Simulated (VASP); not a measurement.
# InBi (F-43m) in VASP: single point with PBEsol

Aim: the single point of InBi with PBEsol.

Everything below comes from runs of VASP 6.6.1. Logs are shortened: lines on timing, memory, paths and dates and some standing lists are left out, and cuts for length are marked.

## Step 1: The cell of the first run

Symmetry: F-43m, No. 216, cubic system. The conventional cell has a = 6.767 Å, b = 6.767 Å, c = 6.767 Å, α = 90.00°, β = 90.00°, γ = 90.00°. Within 3.9 Å of In (site symmetry -43m) lie 4 Bi at 2.93 Å. Within 3.9 Å of Bi (site symmetry -43m) lie 4 In at 2.93 Å.

## Step 2: Single point, PBEsol

File INCAR:

```
  PREC = Accurate
  ENCUT = 520
  EDIFF = 1E-7
  ISMEAR = -1
  SIGMA = 0.05
  LREAL = F
  LASPH = T
  NELM = 80
  ALGO = Normal
  ISIF = 2
  LWAVE = F
  LCHARG = F
  GGA = PS
  NBANDS = 21
```

File KPOINTS:

```
Automatic mesh
0
Gamma
  8 8 8
```

File POSCAR:

```
InBi
1.0
    0.0000000000      3.3835383100      3.3835383100
    3.3835383100      0.0000000000      3.3835383100
    3.3835383100      3.3835383100      0.0000000000
In Bi
1 1
Direct
    0.0000000000      0.0000000000      0.0000000000
    0.7500000000      0.7500000000      0.7500000000
```

Potentials or basis: VASP PAW PBE potentials, release 64 (In_d, Bi_d).

Command:

```console
$ cat potpaw_PBE.64/In_d/POTCAR potpaw_PBE.64/Bi_d/POTCAR > POTCAR
$ mpirun -np 1 vasp_std > vasp.out
```

OUTCAR:

```text
PREC = Accurate
   ENCUT = 520
   EDIFF = 1E-7
   ISMEAR = -1
   LREAL = F
   LASPH = T
   NELM = 80
   ISIF = 2
   GGA = PS

 ion  position               nearest neighbor table
   1  0.000  0.000  0.000-   2 2.93   2 2.93   2 2.93   2 2.93
   2  0.750  0.750  0.750-   1 2.93   1 2.93   1 2.93   1 2.93

  LATTYP: Found a face centered cubic cell.
 ALAT       =     6.7670766200

  Lattice vectors:

 A1 = (   0.0000000000,   3.3835383100,   3.3835383100)
 A2 = (   3.3835383100,   0.0000000000,   3.3835383100)
 A3 = (   3.3835383100,   3.3835383100,   0.0000000000)

Analysis of symmetry for initial positions (statically):
=====================================================================
 Subroutine PRICEL returns:
 Original cell was already a primitive cell.

 Routine SETGRP: Setting up the symmetry group for a
 face centered cubic supercell.

 Subroutine GETGRP returns: Found 24 space group operations
 (whereof 24 operations were pure point group operations)
 out of a pool of 48 trial point group operations.

The static configuration has the point symmetry T_d .

Analysis of symmetry for dynamics (positions and initial velocities):
=====================================================================
 Subroutine PRICEL returns:
 Original cell was already a primitive cell.

 Routine SETGRP: Setting up the symmetry group for a
 face centered cubic supercell.

 Subroutine GETGRP returns: Found 24 space group operations
 (whereof 24 operations were pure point group operations)
 out of a pool of 48 trial point group operations.

The dynamic configuration has the point symmetry T_d .

 Subroutine INISYM returns: Found 24 space group operations
 (whereof 24 operations are pure point group operations),
 and found     1 'primitive' translations

----------------------------------------------------------------------------------------

                                     Primitive cell

  volume of cell :      77.4717

  direct lattice vectors                    reciprocal lattice vectors
     0.000000000  3.383538310  3.383538310    -0.147774298  0.147774298  0.147774298
     3.383538310  0.000000000  3.383538310     0.147774298 -0.147774298  0.147774298
     3.383538310  3.383538310  0.000000000     0.147774298  0.147774298 -0.147774298

  length of vectors
[... 74 lines left out ...]
   ISTART =      0    job   : 0-new  1-cont  2-samecut
   ICHARG =      2    charge: 1-file 2-atom 10-const
   ISPIN  =      1    spin polarized calculation?
   LNONCOLLINEAR =      F non collinear calculations
   LSORBIT =      F    spin-orbit coupling
   LASPH  =      T    aspherical Exc in radial PAW
   ENCUT  =  520.0 eV  38.22 Ry    6.18 a.u.   8.90  8.90  8.90*2*pi/ulx,y,z
   NELM   =     80;   NELMIN=  2; NELMDL= -5     # of ELM steps
   EDIFF  = 0.1E-06   stopping-criterion for ELM
   LREAL  =      F    real-space projection
   EDIFFG = 0.1E-05   stopping-criterion for IOM
   NSW    =      0    number of steps for IOM
   IBRION =     -1    ionic relax: 0-MD 1-quasi-New 2-CG
   NFREE  =      0    steps in history (QN), initial steepest desc. (CG)
   ISIF   =      2    stress and relaxation
   ISYM   =      2    0-nonsym 1-usesym 2-fastsym
   POTIM  = 0.5000    time-step for ionic-motion
   TEBEG  =    0.0;   TEEND  =   0.0 temperature during run
   PSTRESS=    0.0 pullay stress
   NELECT =      28.0000    total number of electrons
   NUPDOWN=      -1.0000    fix difference up-down
   EMIN   =  10.00;   EMAX   =-10.00  energy-range for DOS
   EFERMI =   0.00;   METHOD = LEGACY
   ISMEAR =    -1;   SIGMA  =   0.05  broadening in eV -4-tet -1-fermi 0-gaus
   EFERMI_NEDOS =   21; number of points for ismear=-14 and -15
   IALGO  =     38    algorithm
   IMIX   =      4    mixing-type and parameters
     AMIX     =   0.40;   BMIX     =  1.00
     AMIX_MAG =   1.60;   BMIX_MAG =  1.00
  volume/ion in A,a.u.               =      38.74       261.40
  Fermi-wavevector in a.u.,A,eV,Ry     =   1.166129  2.203663 18.501960  1.359856
  Thomas-Fermi vector in A             =   2.302646
   LORBIT       =      0    0 simple, 1 ext, 2 COOP (PROOUT), +10 PAW based schemes
   GGA     = PS    functional components
   LHFCALC =     F    Hartree Fock is set to
   AEXX    =    0.0000 exact exchange contribution
   IVDW    =     0    specifies the selected vdW correction
   LEPSILON=     F    determine dielectric tensor
   LRPA    =     F    only Hartree local field effects (RPA)
 non-spin polarized calculation
  energy-cutoff  :      520.00
  volume of cell :       77.47
 maximum number of plane-waves:      2120
   NGX = 17   NGY = 17   NGZ = 17

 number of electron      27.9999996 magnetization

 Free energy of the ion-electron system (eV)
  ---------------------------------------------------
  ext. energy  EPLUGINS =         0.00000000
  ---------------------------------------------------
  free energy    TOTEN  =        -7.17652729 eV

  energy without entropy =       -7.17230719  energy(sigma->0) =       -7.17441724

 E-fermi :   4.2261     XC(G=0):  -8.6548

 val. band max:        4.1722666301   @ k =   0.1250   0.0000   0.0000
 cond. band min:       4.2324957547   @ k =   0.3750   0.0000   0.0000
 fundamental gap:      0.0602291246
 Fermi energy:         4.2260985475

 k-point     1 :       0.0000    0.0000    0.0000
  band No.  band energies     occupation
      1     -18.0517      2.00000
      2     -18.0517      2.00000
      3     -18.0517      2.00000
      4     -18.0250      2.00000
      5     -18.0250      2.00000
      6     -10.2109      2.00000
[... 565 lines left out ...]
     20      12.6630      0.00000
     21      13.1609      0.00000

 [... further k-points ...]

------------------------ aborting loop because EDIFF is reached ----------------------------------------

  FORCE on cell =-STRESS in cart. coord.  units (eV):
  Direction    XX          YY          ZZ          XY          YZ          ZX
  --------------------------------------------------------------------------------------
  -------------------------------------------------------------------------------------
  Total       -0.3463582     -0.3463582     -0.3463582      0.0000000      0.0000000     -0.0000000
  in kB       -7.1629637     -7.1629637     -7.1629637      0.0000000      0.0000000     -0.0000000
  external PRESSURE =      -7.1629637 kB  Pullay stress =       0.0000000 kB

 VOLUME and BASIS-vectors are now :
 -----------------------------------------------------------------------------
  energy-cutoff  :      520.00
  volume of cell :       77.47
      direct lattice vectors                 reciprocal lattice vectors
     0.000000000  3.383538310  3.383538310    -0.147774298  0.147774298  0.147774298
     3.383538310  0.000000000  3.383538310     0.147774298 -0.147774298  0.147774298
     3.383538310  3.383538310  0.000000000     0.147774298  0.147774298 -0.147774298

 POSITION                                       TOTAL-FORCE (eV/Angst)
 -----------------------------------------------------------------------------------
      0.00000      0.00000      0.00000         0.000000      0.000000      0.000000
      5.07531      5.07531      5.07531        -0.000000     -0.000000     -0.000000
 -----------------------------------------------------------------------------------
    total drift:                                0.000000      0.000000      0.000000

  FREE ENERGIE OF THE ION-ELECTRON SYSTEM (eV)
  ---------------------------------------------------
  free  energy   TOTEN  =        -7.1765272916 eV

  energy  without entropy=       -7.1723071876  energy(sigma->0) =       -7.17441724
```

stdout:

```text
POSCAR found type information on POSCAR InBi
 POSCAR found :  2 types and       2 ions
 scaLAPACK will be used
 -----------------------------------------------------------------------------
|                                                                             |
|                                                                             |
|     You enforced a specific xc type in the INCAR file but a different       |
|     I HOPE YOU KNOW WHAT YOU ARE DOING!                                     |
|                                                                             |
 -----------------------------------------------------------------------------

 LDA part: xc-table for (Slater+PW92), standard interpolation
 POSCAR, INCAR and KPOINTS ok, starting setup
 FFT: planning ... GRIDC
 FFT: planning ... GRID_SOFT
 FFT: planning ... GRID
 WAVECAR not read
 entering main loop
```

Run time: 31 s. Hardware: 1 thread of AMD EPYC 9R45 (Zen 5), shared host; peak memory 0.19 GiB.

What came out:

```
Free energy            : -7.1765 eV
Pressure               : -0.7 GPa
Band gap on the k mesh : zero (bands 14 and 15 overlap by 0.23 eV)
```

Levels at points of the mesh, in eV from the Fermi level:
```csv
k point,band 12,band 13,band 14,band 15,band 16,band 17
"(0.00, 0.00, 0.00)",-1.83,0.14,0.14,0.14,2.96,2.96
"(0.50, 0.00, 0.00)",-5.36,-0.80,-0.80,-0.09,3.82,3.82
"(0.50, 0.50, 0.00)",-5.60,-1.95,-1.95,1.20,1.33,7.59
```

Caveat: the PAW data sets were made with another functional, which shifts forces and pressure a little; spin-orbit coupling is left out, which moves the levels of the heavy elements.

The gap in the log of VASP goes by the Fermi energy; the results here count the filled bands.